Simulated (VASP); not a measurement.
# Si (P6_3/mmc) in VASP: a series of runs, part 2 of 2

VASP 6.6.1. The steps go on from the part before.

## 4. Single point, r2SCAN

POSCAR

```
Si
1.0
    3.8319083606      0.0000000000      0.0000000000
   -1.9159541803      3.3185299852      0.0000000000
    0.0000000000      0.0000000000      6.3418199159
Si
4
Direct
    0.3333333333      0.6666666667      0.0630908784
    0.6666666667      0.3333333333      0.5630908784
    0.3333333333      0.6666666667      0.4369091216
    0.6666666667      0.3333333333      0.9369091216
```

INCAR.step1

```
SYSTEM = Si
  PREC = Accurate
  ENCUT = 520
  ISMEAR = 0
  SIGMA = 0.05
  LREAL = .False.
  LASPH = .True.
  NELM = 80
  NBANDS = 16
  GGA = PE
  ALGO = Normal
  EDIFF = 1E-4
  LWAVE = .True.
  LCHARG = .False.
```

INCAR.step2

```
SYSTEM = Si
  PREC = Accurate
  ENCUT = 520
  EDIFF = 1E-7
  ISMEAR = 0
  SIGMA = 0.05
  LREAL = .False.
  LASPH = .True.
  NELM = 80
  ALGO = Normal
  ISIF = 2
  LWAVE = .False.
  LCHARG = .True.
  METAGGA = R2SCAN
  LMIXTAU = .True.
  LELF = .True.
  LVHAR = .True.
  NBANDS = 16
  ISTART = 1
```

KPOINTS

```
Automatic mesh
0
Gamma
  12 12 4
  0 0 0
```

Potentials or basis: VASP PAW PBE potentials, release 64 (Si).

Command:

```bash
$ cat potpaw_PBE.64/Si/POTCAR > POTCAR
$ cp INCAR.step1 INCAR
$ mpirun -np 1 vasp_std > vasp.out
$ cp INCAR.step2 INCAR
$ mpirun -np 1 vasp_std > vasp.out
```

OUTCAR:

```text
SYSTEM = Si
   PREC = Accurate
   ENCUT = 520
   EDIFF = 1E-7
   ISMEAR = 0
   LREAL = .False.
   LASPH = .True.
   NELM = 80
   ISIF = 2
   METAGGA = R2SCAN
   ISTART = 1

 ion  position               nearest neighbor table
   1  0.333  0.667  0.063-   4 2.35   4 2.35   4 2.35   3 2.37
   2  0.667  0.333  0.563-   3 2.35   3 2.35   3 2.35   4 2.37
   3  0.333  0.667  0.437-   2 2.35   2 2.35   2 2.35   1 2.37
   4  0.667  0.333  0.937-   1 2.35   1 2.35   1 2.35   2 2.37

  LATTYP: Found a hexagonal cell.
 ALAT       =     3.8319083606
 C/A-ratio  =     1.6550030218

  Lattice vectors:

 A1 = (   3.8319083606,   0.0000000000,   0.0000000000)
 A2 = (  -1.9159541803,   3.3185299852,   0.0000000000)
 A3 = (   0.0000000000,   0.0000000000,   6.3418199159)

Analysis of symmetry for initial positions (statically):
=====================================================================
 Subroutine PRICEL returns:
 Original cell was already a primitive cell.

 Routine SETGRP: Setting up the symmetry group for a
 hexagonal supercell.

 Subroutine GETGRP returns: Found 24 space group operations
 (whereof 12 operations were pure point group operations)
 out of a pool of 24 trial point group operations.

[... 172 lines left out ...]
 fundamental gap:      0.6230199496
 Fermi energy:         6.1496584607

 k-point     1 :       0.0000    0.0000    0.0000
  band No.  band energies     occupation
      1      -6.8236      2.00000
      2      -4.4329      2.00000
      3      -1.5853      2.00000
      4       4.3353      2.00000
      5       4.3353      2.00000
      6       5.5567      2.00000
[... 433 lines left out ...]
      3      -1.0874      2.00000
      4       0.7608      2.00000
      5       1.4744      2.00000
      6       3.1810      2.00000
[... 8 lines left out ...]
     15      13.3868      0.00000
     16      13.8008      0.00000

 [... further k-points ...]

------------------------ aborting loop because EDIFF is reached ----------------------------------------

  FORCE on cell =-STRESS in cart. coord.  units (eV):
  Direction    XX          YY          ZZ          XY          YZ          ZX
  --------------------------------------------------------------------------------------
  -------------------------------------------------------------------------------------
  Total       -0.1076113     -0.1076113     -0.1273268      0.0000000     -0.0000000      0.0000000
  in kB       -2.1379315     -2.1379315     -2.5296218      0.0000000     -0.0000000      0.0000000
  external PRESSURE =      -2.2684949 kB  Pullay stress =       0.0000000 kB

 VOLUME and BASIS-vectors are now :
 -----------------------------------------------------------------------------
  energy-cutoff  :      520.00
  volume of cell :       80.64
      direct lattice vectors                 reciprocal lattice vectors
     3.831908361  0.000000000  0.000000000     0.260966575  0.150669122  0.000000000
    -1.915954180  3.318529985  0.000000000     0.000000000  0.301338244  0.000000000
     0.000000000  0.000000000  6.341819916     0.000000000  0.000000000  0.157683443

 POSITION                                       TOTAL-FORCE (eV/Angst)
 -----------------------------------------------------------------------------------
     -0.00000      2.21235      0.40011        -0.000000      0.000000     -0.004669
      1.91595      1.10618      3.57102         0.000000     -0.000000     -0.004669
     -0.00000      2.21235      2.77080        -0.000000      0.000000      0.004669
      1.91595      1.10618      5.94171         0.000000     -0.000000      0.004669
 -----------------------------------------------------------------------------------
    total drift:                                0.000000     -0.000000      0.000000

  FREE ENERGIE OF THE ION-ELECTRON SYSTEM (eV)
  ---------------------------------------------------
  free  energy   TOTEN  =       -35.0495804412 eV

  energy  without entropy=      -35.0495804412  energy(sigma->0) =      -35.04958044
```

OUTCAR.step1:

```text
SYSTEM = Si
   PREC = Accurate
   ENCUT = 520
   ISMEAR = 0
   LREAL = .False.
   LASPH = .True.
   NELM = 80
[... 686 lines left out ...]
      1.91595      1.10618      3.57102         0.000000     -0.000000     -0.006506
     -0.00000      2.21235      2.77080        -0.000000      0.000000      0.006506
      1.91595      1.10618      5.94171         0.000000     -0.000000      0.006506
 -----------------------------------------------------------------------------------
    total drift:                                0.000000     -0.000000      0.000000

  FREE ENERGIE OF THE ION-ELECTRON SYSTEM (eV)
  ---------------------------------------------------
  free  energy   TOTEN  =       -21.6524928279 eV

  energy  without entropy=      -21.6524928279  energy(sigma->0) =      -21.65249283
```

Run time: 1.7 min. Hardware: 1 thread of Intel Xeon 6975P-C (Granite Rapids), shared host; peak memory 0.21 GiB.

What came out:

```
Free energy            : -35.0496 eV
Pressure               : -0.2 GPa
Largest force          : 0.005 eV/Å
Band gap on the k mesh : 0.62 eV (least direct gap 1.38 eV)
```

Forces in eV/Å, atoms in the order of the input:
```
Si   0.000  0.000 -0.005
Si   0.000  0.000 -0.005
Si   0.000  0.000  0.005
Si   0.000  0.000  0.005
```

Levels at points of the mesh, in eV from the valence-band top:
```tsv
k point	band 5	band 6	band 7	band 8	band 9	band 10	band 11	band 12
(0.00, 0.00, 0.00)	-1.60	-0.38	0.00	0.00	1.38	2.17	2.17	2.55
(0.50, 0.00, 0.00)	-4.86	-3.22	-3.10	-1.53	0.62	2.65	3.23	3.35
(0.00, 0.00, 0.50)	-0.98	-0.98	-0.98	-0.98	2.15	2.15	3.21	3.21
(0.50, 0.00, 0.50)	-2.58	-2.58	-2.55	-2.55	1.15	1.15	1.90	1.90
```

Caveat: semilocal functionals underestimate gaps, and a narrow one can read as zero; the PAW data sets were made with another functional, which shifts forces and pressure a little. A k mesh can miss the band edges.

## 5. Single point, r2SCAN

POSCAR

```
Si
1.0
    1.9159541794     -3.3185299837      0.0000000000
    0.0000000000      0.0000000000     -6.3418199058
    5.7478625381      3.3185299837      0.0000000000
Si
8
Direct
    0.5000000000      0.9369091217      0.1666666667
    0.0000000000      0.9369091217      0.6666666667
    0.0000000000      0.4369091217      0.3333333333
    0.5000000000      0.4369091217      0.8333333333
    0.5000000000      0.5630908783      0.1666666667
    0.0000000000      0.5630908783      0.6666666667
    0.0000000000      0.0630908783      0.3333333333
    0.5000000000      0.0630908783      0.8333333333
```

INCAR.step1

```
  ALGO = Normal
  EDIFF = 1E-4
  ENCUT = 520
  GGA = PE
  ISMEAR = 0
  LASPH = True
  LCHARG = False
  LREAL = False
  LWAVE = True
  NBANDS = 26
  NELM = 80
  PREC = Accurate
  SIGMA = 0.02
```

INCAR.step2

```
  ALGO = Normal
  EDIFF = 1E-7
  ENCUT = 520
  ISIF = 2
  ISMEAR = 0
  ISTART = 1
  LASPH = True
  LCHARG = False
  LMIXTAU = True
  LREAL = False
  LWAVE = False
  METAGGA = R2SCAN
  NBANDS = 26
  NELM = 80
  PREC = Accurate
  SIGMA = 0.02
```

KPOINTS

```
k-points
0
Gamma
  8 6 6
```

Command:

```bash
$ cat potpaw_PBE.64/Si/POTCAR > POTCAR
$ cp INCAR.step1 INCAR
$ mpirun -np 1 vasp_std > vasp.out
$ cp INCAR.step2 INCAR
$ mpirun -np 1 vasp_std > vasp.out
```

Wall time 7.7 min (1 thread of Intel Xeon 6975P-C (Granite Rapids), shared host); peak memory 0.4 GiB.

Results (log left out):

```yaml
Free_energy: -70.0947 eV
Pressure: -0.2 GPa
Largest_force: 0.005 eV/Å
Band_gap_on_the_k_mesh: 0.62 eV
```

Forces in eV/Å, atoms in the order of the input:
```
Si   0.000  0.000 -0.005
Si   0.000  0.000 -0.005
Si   0.000  0.000 -0.005
Si   0.000  0.000 -0.005
Si   0.000  0.000  0.005
Si   0.000  0.000  0.005
Si   0.000  0.000  0.005
Si   0.000  0.000  0.005
```

Levels at points of the mesh, in eV from the valence-band top:
```tsv
k point	band 12	band 13	band 14	band 15	band 16	band 17	band 18	band 19	band 20	band 21
(0.00, 0.00, 0.00)	-1.60	-1.53	-0.38	0.00	0.00	0.62	1.38	2.17	2.17	2.55
(0.50, 0.00, 0.00)	-4.59	-2.89	-2.89	-2.74	-2.74	1.54	1.54	4.11	4.11	4.61
(0.00, 0.50, 0.00)	-2.55	-0.98	-0.98	-0.98	-0.98	1.15	1.15	1.90	1.90	2.15
(0.50, 0.50, 0.00)	-4.06	-2.39	-2.39	-2.39	-2.39	2.07	2.07	2.07	2.07	4.38
(0.00, 0.00, 0.50)	-2.59	-1.46	-1.46	-0.92	-0.92	1.25	1.25	3.25	3.25	3.38
(0.50, 0.00, 0.50)	-3.22	-3.10	-3.10	-1.53	-1.53	0.62	0.62	2.65	2.65	3.23
(0.00, 0.50, 0.50)	-3.03	-1.94	-1.94	-1.94	-1.94	1.77	1.77	1.77	1.77	3.86
(0.50, 0.50, 0.50)	-2.58	-2.55	-2.55	-2.55	-2.55	1.15	1.15	1.15	1.15	1.90
```

Caveat: semilocal functionals underestimate gaps, and a narrow one can read as zero; the PAW data sets were made with another functional, which shifts forces and pressure a little. A k mesh can miss the band edges.

## 6. Summary

```tsv
cell	k mesh	smearing	gap on the mesh (eV)	pressure (GPa)
a = 3.832, b = 3.832, c = 6.342 Å, angles 90.0, 90.0, 120.0°, 4 atoms, atomic positions A	12 × 12 × 4	gaussian 0.05 eV	0.62	-0.2
a = 3.832, b = 3.832, c = 6.342 Å, angles 90.0, 90.0, 120.0°, 4 atoms, atomic positions A	12 × 12 × 6	gaussian 0.05 eV	0.62	-0.2
a = 3.832, b = 6.342, c = 6.637 Å, 8 atoms, atomic positions B	8 × 6 × 6	gaussian 0.02 eV	0.62	-0.2
```

Alike in all rows: task single point; level r2SCAN; potentials or basis VASP PAW PBE potentials, release 64 (Si); no spin polarisation; cutoff (eV) 520.

Caveats: semilocal functionals underestimate gaps, and a narrow one can read as zero; the PAW data sets were made with another functional, which shifts forces and pressure a little.

Absolute energies hang on the potentials; compare differences alone.
